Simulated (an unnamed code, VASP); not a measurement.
# SbAs in two plane-wave programs

Wanted: the spread between two codes on one cell, functional and k mesh. The cell comes out of the VASP series on this material, whose earlier steps may have relaxed, scaled or displaced it; both programs get it as it stands.

Calculated with the unnamed code; plane waves, with VASP 6.6.1 beside it; relaxation of cell and atoms at PBEsol, spin-orbit coupling.

## 1. The structure

It takes space group R3m (No. 160, trigonal). The conventional cell has a = 4.055 Å, b = 4.055 Å, c = 10.629 Å, α = 90.00°, β = 90.00°, γ = 120.00°. Nearest to Sb lie 6 As at 2.73 to 3.17 Å. Nearest to As lie 6 Sb at 2.73 to 3.17 Å. Farther neighbours are not listed.

As a file:

```xyz
2
Lattice="2.0274 1.1705 3.5430 -2.0274 1.1705 3.5430 0.0000 -2.3410 3.5430" Properties=species:S:1:pos:R:3 pbc="T T T"
Sb    0.0000    0.0000    8.1544
As    0.0000    0.0000    2.4745
```

## 2. VASP: relaxation of cell and atoms, PBEsol, spin-orbit coupling

The relaxed volume is the usual yardstick between codes: its relative difference is about their pressure difference at one cell divided by the bulk modulus.

Lines of VASP's logs that name or quote its potential files are left out.

INCAR

```
SYSTEM = SbAs
PREC = Accurate
ENCUT = 450
EDIFF = 1E-06
NELM = 100
ISMEAR = 0
SIGMA = 0.03
LREAL = .FALSE.
ALGO = Normal
GGA = PS
LNONCOLLINEAR = .TRUE.
MAGMOM = 0 0 0 0 0 0
NBANDS = 22
GGA_COMPAT = .FALSE.
LASPH = .TRUE.
LSORBIT = .TRUE.
LORBIT = 11
LWAVE = .FALSE.
LCHARG = .FALSE.
KPAR = 2
IBRION = 2
NSW = 50
ISIF = 3
EDIFFG = -0.01
```

POSCAR

```
SbAs
1.0
    2.0273604935      1.1704971267      3.5429657089
   -2.0273604935      1.1704971267      3.5429657089
    0.0000000000     -2.3409942533      3.5429657089
Sb As
1 1
Direct
    0.7671886796      0.7671886796      0.7671886796
    0.2328133204      0.2328133204      0.2328133204
```

KPOINTS

```
Automatic mesh
0
Gamma
6 6 6
0 0 0
```

PAW data sets: Sb and As (PBE family, release 64).

Command:

```console
$ mpirun -np 2 vasp_ncl
```

Numbers of over 12 decimals in the logs are rounded to 6 here.

The log of the run:

```text
[banner, memory and clock lines left out]
running    2 mpi-ranks, on    1 nodes
 distrk:  each k-point on    1 cores,    2 groups
 distr:  one band on    1 cores,    1 groups

 POSCAR found type information on POSCAR SbAs
 POSCAR found :  2 types and       2 ions
|                                                                             |
|               ----> ADVICE to this user running VASP <----                  |
|                                                                             |
|     You enforced a specific xc type in the INCAR file but a different       |
|     [... a line on the potential file left out ...]
|     I HOPE YOU KNOW WHAT YOU ARE DOING!                                     |
|                                                                             |

 LDA part: xc-table for (Slater+PW92), standard interpolation
 POSCAR, INCAR and KPOINTS ok, starting setup
 FFT: planning ... GRIDC
 FFT: planning ... GRID_SOFT
 FFT: planning ... GRID
 WAVECAR not read
 entering main loop
       N       E                     dE             d eps       ncg     rms          rms(c)
DAV:   1     0.335076590151E+02    0.33508E+02   -0.32774E+03  2464   0.659E+02
DAV:   2    -0.731887104068E+01   -0.40827E+02   -0.38879E+02  3254   0.123E+02
DAV:   3    -0.984312310072E+01   -0.25243E+01   -0.24982E+01  3032   0.320E+01
DAV:   4    -0.986615688576E+01   -0.23034E-01   -0.23024E-01  2794   0.356E+00
DAV:   5    -0.986638361815E+01   -0.22673E-03   -0.22673E-03  2860   0.388E-01    0.336E+00
DAV:   6    -0.980554598214E+01    0.60838E-01   -0.89152E-02  2716   0.156E+00    0.206E+00
DAV:   7    -0.979994932001E+01    0.55967E-02   -0.25963E-02  2812   0.860E-01    0.924E-01
DAV:   8    -0.979858313276E+01    0.13662E-02   -0.92309E-04  2734   0.201E-01    0.427E-01
DAV:   9    -0.979839001898E+01    0.19311E-03   -0.51820E-04  2722   0.130E-01    0.425E-02
DAV:  10    -0.979839173137E+01   -0.17124E-05   -0.73623E-05  2670   0.553E-02    0.250E-02
DAV:  11    -0.979839204993E+01   -0.31856E-06   -0.88072E-06  2866   0.206E-02
   1 F= -.97983920E+01 E0= -.97981579E+01  d E =-.979839E+01  mag=     0.0000     0.0000    -0.0000
 curvature:   0.00 expect dE= 0.000E+00 dE for cont linesearch  0.000E+00
 trial: gam= 0.00000 g(F)=  0.840E-06 g(S)=  0.100E-04 ort = 0.000E+00 (trialstep = 0.100E+01)
 search vector abs. value=  0.108E-04
 reached required accuracy - stopping structural energy minimisation
```

From OUTCAR (step 2):

```text
ion  position               nearest neighbor table
   1  0.767  0.767  0.767-   2 2.73   2 2.73   2 2.73   2 3.17   2 3.17   2 3.17
   2  0.233  0.233  0.233-   1 2.73   1 2.73   1 2.73   1 3.17   1 3.17   1 3.17

  LATTYP: Found a trigonal (rhomboedric) cell.
 ALAT       =     4.2465115223
 COS(alpha) =     0.5441443514

 Subroutine GETGRP returns: Found  6 space group operations
 (whereof  6 operations were pure point group operations)

The static configuration has the point symmetry C_3v.

 Found     56 irreducible k-points:

   k-points           NKPTS =     56   k-points in BZ     NKDIM =     56   number of bands    NBANDS=     22

   dimension x,y,z NGX =    30 NGY =   30 NGZ =   30
   dimension x,y,z NGXF=    60 NGYF=   60 NGZF=   60

   ENCUT  =  450.0 eV  33.07 Ry    5.75 a.u.   7.35  7.35  7.35*2*pi/ulx,y,z

   NELECT =      10.0000    total number of electrons

 k-points in reciprocal lattice and weights: Automatic mesh
   0.00000000  0.00000000  0.00000000       0.005
   0.16666667  0.00000000  0.00000000       0.014
  -0.16666667 -0.00000000 -0.00000000       0.014
   0.33333333  0.00000000  0.00000000       0.014
  -0.33333333 -0.00000000 -0.00000000       0.014
   0.50000000  0.00000000  0.00000000       0.014
   0.16666667  0.16666667  0.00000000       0.014
  -0.16666667 -0.16666667 -0.00000000       0.014
   0.33333333  0.16666667  0.00000000       0.028
[...]
-0.33333333  0.50000000  0.33333333       0.028
   0.50000000  0.50000000  0.50000000       0.005

 average (electrostatic) potential at core
       1 -86.3277       2 -48.2514

 E-fermi :   6.6159

 k-point     1 :       0.0000    0.0000    0.0000
  band No.  band energies     occupation
    ...
      6       4.2188      1.00000
      7       4.6952      1.00000
      8       4.6952      1.00000
      9       4.8508      1.00000
     10       4.8508      1.00000
     11       8.7922      0.00000
     12       8.7922      0.00000
     13       9.5809      0.00000
     14       9.5809      0.00000
     15       9.9100      0.00000
    ...

 k-point     2 :       0.1667    0.0000    0.0000
  band No.  band energies     occupation
    ...
      6       4.2990      1.00000
      7       4.6632      1.00000
      8       4.6773      1.00000
      9       5.1255      1.00000
     10       5.1958      1.00000
     11       8.4172      0.00000
     12       8.4303      0.00000
     13       8.8670      0.00000
     14       9.0032      0.00000
     15       9.1117      0.00000
    ...

 k-point     3 :      -0.1667   -0.0000   -0.0000
  band No.  band energies     occupation
    ...
      6       4.2990      1.00000
      7       4.6632      1.00000
      8       4.6773      1.00000
      9       5.1255      1.00000
     10       5.1958      1.00000
     11       8.4172      0.00000
     12       8.4303      0.00000
     13       8.8670      0.00000
     14       9.0032      0.00000
     15       9.1117      0.00000
    ...

  Total        0.0067305      0.0067305     -0.0180079      0.0000000     -0.0000000      0.0000000
  in kB        0.2137674      0.2137674     -0.5719446      0.0000000     -0.0000000      0.0000000
  external PRESSURE =      -0.0481366 kB  Pullay stress =       0.0000000 kB

  energy-cutoff  :      450.00
  volume of cell :       50.45
      direct lattice vectors                 reciprocal lattice vectors
     2.027360493  1.170497127  3.542965709     0.246626094  0.142389642  0.094083138
    -2.027360493  1.170497127  3.542965709    -0.246626094  0.142389642  0.094083138
     0.000000000 -2.340994253  3.542965709     0.000000000 -0.284779284  0.094083138

 POSITION                                       TOTAL-FORCE (eV/Angst)
 -----------------------------------------------------------------------------------
      0.00000      0.00000      8.15437         0.000000      0.000000      0.002950
      0.00000      0.00000      2.47455         0.000000     -0.000000     -0.002950
 -----------------------------------------------------------------------------------
    total drift:                               -0.000000     -0.000000      0.000442

  FREE ENERGIE OF THE ION-ELECTRON SYSTEM (eV)
  ---------------------------------------------------
  free  energy   TOTEN  =        -9.7983920499 eV

  energy  without entropy=       -9.7979238222  energy(sigma->0) =       -9.79815794

 reached required accuracy - stopping structural energy minimisation

 Spin-Orbit-Coupling matrix elements
 Ion:    1  E_soc:     -0.1244152
 Ion:    2  E_soc:     -0.0273749

 total charge
# of ion       s       p       d       tot
------------------------------------------
    1        1.226   1.103   0.046   2.375
    2        1.298   1.378   0.038   2.713
--------------------------------------------------
tot          2.524   2.481   0.083   5.088

 magnetization (x)
# of ion       s       p       d       tot
------------------------------------------
    1        0.000   0.000   0.000   0.000
    2        0.000   0.000   0.000   0.000
--------------------------------------------------
tot          0.000   0.000   0.000   0.000

 magnetization (y)
# of ion       s       p       d       tot
------------------------------------------
    1        0.000   0.000   0.000   0.000
    2        0.000   0.000   0.000   0.000
--------------------------------------------------
tot          0.000   0.000   0.000   0.000

 magnetization (z)
# of ion       s       p       d       tot
------------------------------------------
    1        0.000   0.000   0.000   0.000
    2        0.000   0.000   0.000   0.000
--------------------------------------------------
tot          0.000   0.000   0.000   0.000

[... 3 further parts left out ...]
```

CONTCAR:

```
SbAs
   1.00000000000000
     2.0273604934999998    1.1704971266999999    3.5429657089000002
    -2.0273604934999998    1.1704971266999999    3.5429657089000002
     0.0000000000000000   -2.3409942532999999    3.5429657089000002
  Sb              As
     1     1
Direct
     0.7671886795999967    0.7671886795999967    0.7671886795999967
     0.2328133203999982    0.2328133203999982    0.2328133203999982
```

[end of part 1 of 2]

[Lines on the potential files, build, host, timing and source positions are cut from VASP's logs without a mark.]

[Logs are printed without paths, hosts, clocks, repeated set-up lines and the standing remarks that a program may print on its own settings, such as how far it seeks lower states.]

[Hosts, paths, dates, database ids (printed as entryN), source tags and the programs' standing remarks are cut or masked in the printed files.]
